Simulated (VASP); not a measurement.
# La2GaCoO6 (P1) in VASP: single point with PBEsol

Aim: the single point of La2GaCoO6 with PBEsol.

Everything below comes from runs of VASP 6.6.1. Logs are shortened: lines on timing, memory, paths and dates and some standing lists are left out, and cuts for length are marked.

## Step 1: The cell of the first run

The typed cell holds 10 atoms: a = 5.364 Å, b = 5.364 Å, c = 5.364 Å, α = 61.07°, β = 61.07°, γ = 61.07°.

## Step 2: Single point, PBEsol, collinear spin

Input file INCAR:

```
PREC = Accurate
ENCUT = 520
EDIFF = 1E-6
ISMEAR = 0
SIGMA = 0.05
LREAL = False
LASPH = True
NELM = 150
ALGO = Normal
ISIF = 2
LWAVE = False
LCHARG = False
ISPIN = 2
MAGMOM = 0.05 0 0 0 0 0 0 0 0 0
LORBIT = 11
LMAXMIX = 6
GGA = PS
NBANDS = 55
```

Input file KPOINTS:

```
regular mesh
0
Gamma
  3 3 3
```

Input file POSCAR:

```
La2GaCoO6
1.0
    2.7252244447      1.5734090668      4.3438616755
   -2.7252244447      1.5734090668      4.3438616755
    0.0000000000     -3.1468181335      4.3438616755
Co Ga La O
1 1 2 6
Direct
    1.0001865491     -0.0208335748      1.0055919075
    0.5152499598      0.4735517429      0.5052486343
    0.2411075114      0.2483120557      0.2705180752
    0.7626880557      0.7465367255      0.7337046047
    0.6539415864      0.8044080923      0.2525873988
    0.2272839995      0.7048670487      0.7857323830
    0.8094314013      0.2386560279      0.7090718844
    0.7391376026      0.2751772846      0.2015751191
    0.1927236571      0.7234237992      0.2841888779
    0.3131646614      0.1554415055      0.7696365309
```

Potentials or basis: VASP PAW PBE potentials, release 64 (Co, Ga_d, La, O).

Run with:

```
$ cat potpaw_PBE.64/Co/POTCAR potpaw_PBE.64/Ga_d/POTCAR potpaw_PBE.64/La/POTCAR potpaw_PBE.64/O/POTCAR > POTCAR
$ mpirun -np 1 vasp_std > vasp.out
```

OUTCAR:

```text
PREC = Accurate
   ENCUT = 520
   EDIFF = 1E-6
   ISMEAR = 0
   LREAL = False
   LASPH = True
   NELM = 150
   ISIF = 2
   ISPIN = 2
   LORBIT = 11
   GGA = PS

 ion  position               nearest neighbor table
   1  0.000  0.979  0.006-   9 1.82   7 1.89   6 1.90   8 1.90  10 1.91   5 2.05   4 3.23   4 3.23
                             3 3.25   3 3.27   3 3.37   3 3.37   4 3.39
   2  0.515  0.474  0.505-   5 1.87   7 1.92   8 1.94   6 1.97  10 2.01   9 2.10   3 3.19   3 3.22
                             4 3.23   4 3.26
   3  0.241  0.248  0.271-   5 2.34   7 2.37   9 2.47   6 2.57   8 2.58  10 2.66  10 2.78   8 2.82
                             2 3.19   2 3.22   1 3.25   1 3.27   1 3.37   1 3.37   4 3.68
   4  0.763  0.747  0.734-  10 2.35   9 2.40   6 2.53   8 2.56   7 2.68   5 2.70   7 2.71   5 2.76
                             1 3.23   2 3.23   1 3.23   2 3.26   1 3.39   3 3.68
   5  0.654  0.804  0.253-   2 1.87   1 2.05   3 2.34   4 2.70   4 2.76
   6  0.227  0.705  0.786-   1 1.90   2 1.97   4 2.53   3 2.57
   7  0.809  0.239  0.709-   1 1.89   2 1.92   3 2.37   4 2.68   4 2.71
   8  0.739  0.275  0.202-   1 1.90   2 1.94   4 2.56   3 2.58   3 2.82
   9  0.193  0.723  0.284-   1 1.82   2 2.10   4 2.40   3 2.47
  10  0.313  0.155  0.770-   1 1.91   2 2.01   4 2.35   3 2.66   3 2.78

  LATTYP: Found a trigonal (rhomboedric) cell.
 ALAT       =     5.3639163511
 COS(alpha) =     0.4837375308

  Lattice vectors:

 A1 = (   2.7252244447,   1.5734090668,   4.3438616755)
 A2 = (  -2.7252244447,   1.5734090668,   4.3438616755)
 A3 = (   0.0000000000,  -3.1468181335,   4.3438616755)

Analysis of symmetry for initial positions (statically):
=====================================================================
 Subroutine PRICEL returns:
 Original cell was already a primitive cell.

 Routine SETGRP: Setting up the symmetry group for a
 trigonal (rhombohedral) supercell.

 Subroutine GETGRP returns: Found  1 space group operations
 (whereof  1 operations were pure point group operations)
 out of a pool of 12 trial point group operations.

The static configuration has the point symmetry C_1 .

Analysis of symmetry for dynamics (positions and initial velocities):
=====================================================================
 Subroutine PRICEL returns:
 Original cell was already a primitive cell.

 Routine SETGRP: Setting up the symmetry group for a
 trigonal (rhombohedral) supercell.

 Subroutine GETGRP returns: Found  1 space group operations
 (whereof  1 operations were pure point group operations)
 out of a pool of 12 trial point group operations.

The dynamic configuration has the point symmetry C_1 .

Analysis of structural, dynamic, and magnetic symmetry:
=====================================================================
 Subroutine PRICEL returns:
 Original cell was already a primitive cell.

 Routine SETGRP: Setting up the symmetry group for a
 trigonal (rhombohedral) supercell.

 Subroutine GETGRP returns: Found  1 space group operations
 (whereof  1 operations were pure point group operations)
 out of a pool of 12 trial point group operations.

The overall configuration has the point symmetry C_1 .

 Subroutine INISYM returns: Found  1 space group operations
 (whereof  1 operations are pure point group operations),
 and found     1 'primitive' translations

----------------------------------------------------------------------------------------

                                     Primitive cell

  volume of cell :     111.7561

  direct lattice vectors                    reciprocal lattice vectors
     2.725224445  1.573409067  4.343861676     0.183471127  0.105927105  0.076736636
    -2.725224445  1.573409067  4.343861676    -0.183471127  0.105927105  0.076736636
     0.000000000 -3.146818134  4.343861676     0.000000000 -0.211854209  0.076736636

  length of vectors
     5.363916351  5.363916351  5.363916351     0.225323583  0.225323583  0.225323583

  position of ions in fractional coordinates (direct lattice)
     0.000186549  0.979166425  0.005591907
[... 77 lines left out ...]
   ISPIN  =      2    spin polarized calculation?
   LNONCOLLINEAR =      F non collinear calculations
   LSORBIT =      F    spin-orbit coupling
   LASPH  =      T    aspherical Exc in radial PAW
   ENCUT  =  520.0 eV  38.22 Ry    6.18 a.u.   9.97  9.97  9.97*2*pi/ulx,y,z
   NELM   =    150;   NELMIN=  2; NELMDL= -5     # of ELM steps
   EDIFF  = 0.1E-05   stopping-criterion for ELM
   LREAL  =      F    real-space projection
   EDIFFG = 0.1E-04   stopping-criterion for IOM
   NSW    =      0    number of steps for IOM
   IBRION =     -1    ionic relax: 0-MD 1-quasi-New 2-CG
   NFREE  =      0    steps in history (QN), initial steepest desc. (CG)
   ISIF   =      2    stress and relaxation
   ISYM   =      2    0-nonsym 1-usesym 2-fastsym
   POTIM  = 0.5000    time-step for ionic-motion
   TEBEG  =    0.0;   TEEND  =   0.0 temperature during run
   PSTRESS=    0.0 pullay stress
   NELECT =      80.0000    total number of electrons
   NUPDOWN=      -1.0000    fix difference up-down
   EMIN   =  10.00;   EMAX   =-10.00  energy-range for DOS
   EFERMI =   0.00;   METHOD = LEGACY
   ISMEAR =     0;   SIGMA  =   0.05  broadening in eV -4-tet -1-fermi 0-gaus
   EFERMI_NEDOS =   21; number of points for ismear=-14 and -15
   IALGO  =     38    algorithm
   IMIX   =      4    mixing-type and parameters
     AMIX     =   0.40;   BMIX     =  1.00
     AMIX_MAG =   1.60;   BMIX_MAG =  1.00
  volume/ion in A,a.u.               =      11.18        75.42
  Fermi-wavevector in a.u.,A,eV,Ry     =   1.464472  2.767451 29.180123  2.144679
  Thomas-Fermi vector in A             =   2.580444
   LORBIT       =     11    0 simple, 1 ext, 2 COOP (PROOUT), +10 PAW based schemes
   GGA     = PS    functional components
   LHFCALC =     F    Hartree Fock is set to
   AEXX    =    0.0000 exact exchange contribution
   IVDW    =     0    specifies the selected vdW correction
   LEPSILON=     F    determine dielectric tensor
   LRPA    =     F    only Hartree local field effects (RPA)
 spin polarized calculation
 Gauss-broadening in eV      SIGMA  =   0.05
  energy-cutoff  :      520.00
  volume of cell :      111.76
 maximum number of plane-waves:      3021
   NGX = 19   NGY = 19   NGZ = 19

 number of electron      80.0000002 magnetization       0.0000026

 number of electron      80.0000002 magnetization      -0.0000102

 Free energy of the ion-electron system (eV)
  ---------------------------------------------------
  ext. energy  EPLUGINS =         0.00000000
  ---------------------------------------------------
  free energy    TOTEN  =       -77.95757878 eV

  energy without entropy =      -77.95757878  energy(sigma->0) =      -77.95757878

 E-fermi :   8.8984     XC(G=0): -12.2944

 val. band max:        8.5848272606   @ k =  -0.0000   0.3333   0.3333
 cond. band min:       9.2595262758   @ k =   0.3333   0.3333   0.0000
 fundamental gap:      0.6746990152
 Fermi energy:         8.8984252732

 spin component 1

 k-point     1 :       0.0000    0.0000    0.0000
  band No.  band energies     occupation
      1     -22.6763      1.00000
      2     -22.4075      1.00000
      3     -10.6429      1.00000
      4      -9.9479      1.00000
      5      -9.7506      1.00000
      6      -9.5752      1.00000
[... 759 lines left out ...]
     51      12.5953      0.00000
     52      12.6445      0.00000
 Fermi energy:         8.8984252732

 spin component 2

 k-point     1 :       0.0000    0.0000    0.0000
  band No.  band energies     occupation
      1     -22.6764      1.00000
      2     -22.4076      1.00000
      3     -10.6429      1.00000
      4      -9.9479      1.00000
      5      -9.7506      1.00000
      6      -9.5752      1.00000
[... 759 lines left out ...]
     51      12.5957      0.00000
     52      12.6457      0.00000
 [bands above 52 left out]

------------------------ aborting loop because EDIFF is reached ----------------------------------------

  FORCE on cell =-STRESS in cart. coord.  units (eV):
  Direction    XX          YY          ZZ          XY          YZ          ZX
  --------------------------------------------------------------------------------------
  -------------------------------------------------------------------------------------
  Total        3.1393508     -0.4380041      2.1034306      0.3923076     -0.8314844      0.0746410
  in kB       45.0069172     -6.2793918     30.1555743      5.6242698    -11.9204743      1.0700810
  external PRESSURE =      22.9610332 kB  Pullay stress =       0.0000000 kB

 VOLUME and BASIS-vectors are now :
 -----------------------------------------------------------------------------
  energy-cutoff  :      520.00
  volume of cell :      111.76
      direct lattice vectors                 reciprocal lattice vectors
     2.725224445  1.573409067  4.343861676     0.183471127  0.105927105  0.076736636
    -2.725224445  1.573409067  4.343861676    -0.183471127  0.105927105  0.076736636
     0.000000000 -3.146818134  4.343861676     0.000000000 -0.211854209  0.076736636

 POSITION                                       TOTAL-FORCE (eV/Angst)
 -----------------------------------------------------------------------------------
     -2.66794      1.52333      4.27846        -0.781313      0.091455     -0.821190
      0.11364     -0.03414      6.48995        -0.859632     -0.424671     -0.510880
     -0.01963     -0.08121      3.30106         0.503315      0.775425     -0.800145
      0.04402      0.06579      9.74298         0.144824     -0.944621      0.066308
     -0.41005      1.49973      7.43207         1.060923      1.410694      1.138323
     -1.30152     -1.00590      7.46225         0.296557     -0.556992     -0.187888
      1.55549     -0.58225      7.63286        -0.407566      0.387441     -0.175564
      1.26440      0.96161      5.28166         0.160862      0.089714      0.640116
     -1.44628      0.54718      5.21409         0.537629     -1.148566      0.466054
      0.42983     -1.68460      5.37875        -0.655600      0.320121      0.184866
 -----------------------------------------------------------------------------------
    total drift:                               -0.000108      0.000232      0.000680

  FREE ENERGIE OF THE ION-ELECTRON SYSTEM (eV)
  ---------------------------------------------------
  free  energy   TOTEN  =       -77.9575787830 eV

  energy  without entropy=      -77.9575787830  energy(sigma->0) =      -77.95757878

 total charge

# of ion       s       p       d       f       tot
--------------------------------------------------
    1        0.420   0.674   7.324   0.000   8.417
    2        0.682   0.791  10.303   0.000  11.777
    3        2.030   5.688   0.636   0.238   8.592
    4        2.027   5.687   0.619   0.232   8.565
    5        1.557   3.461   0.000   0.000   5.019
    6        1.552   3.459   0.000   0.000   5.012
    7        1.553   3.486   0.000   0.000   5.039
    8        1.552   3.459   0.000   0.000   5.011
    9        1.557   3.469   0.000   0.000   5.025
   10        1.556   3.450   0.000   0.000   5.006
--------------------------------------------------
tot         14.486  33.625  18.882   0.470  67.463

 magnetization (x)

# of ion       s       p       d       f       tot
--------------------------------------------------
    1       -0.000  -0.000  -0.000   0.000  -0.000
    2        0.000   0.000   0.000   0.000   0.000
    3       -0.000   0.000   0.000   0.000   0.000
    4       -0.000   0.000   0.000  -0.000   0.000
    5       -0.000   0.000   0.000   0.000   0.000
    6        0.000  -0.000   0.000   0.000  -0.000
    7       -0.000   0.000   0.000   0.000   0.000
    8       -0.000  -0.000   0.000   0.000  -0.000
    9        0.000  -0.000   0.000   0.000  -0.000
   10        0.000  -0.000   0.000   0.000  -0.000
--------------------------------------------------
tot         -0.000  -0.000   0.000   0.000  -0.000
```

Run time: 9.7 min. Hardware: 1 thread of Intel Xeon 8259CL, shared host; peak memory 0.38 GiB.

Results:

| Item | Value |
| --- | --- |
| Free energy | -77.9576 eV |
| Pressure | 2.3 GPa |
| Largest force | 2.100 eV/Å |
| Band gap on the k mesh | 0.67 eV (least direct gap 0.76 eV) |
| Net moment | 0.00 μB per cell |
| Valence electrons inside the program's atomic spheres | Co 8.42; Ga 11.78; La 8.59, 8.56; O 5.02, 5.01, 5.04, 5.03 (each value once) |

Forces on the atoms (eV/Å):
```
Co  -0.781  0.091 -0.821
Ga  -0.860 -0.425 -0.511
La   0.503  0.775 -0.800
La   0.145 -0.945  0.066
O    1.061  1.411  1.138
O    0.297 -0.557 -0.188
O   -0.408  0.387 -0.176
O    0.161  0.090  0.640
O    0.538 -1.149  0.466
O   -0.656  0.320  0.185
```

Stress tensor (GPa, compression positive):
```
 4.50  0.56  0.11
 0.56 -0.63 -1.19
 0.11 -1.19  3.02
```

Caveat: the k points lie up to 0.47 Å⁻¹ apart; the atoms stand as in a frame of molecular dynamics; semilocal functionals underestimate gaps, and a narrow one can read as zero; the PAW data sets were made with another functional, which shifts forces and pressure a little; spin-orbit coupling is left out, which moves the levels of the heavy elements.
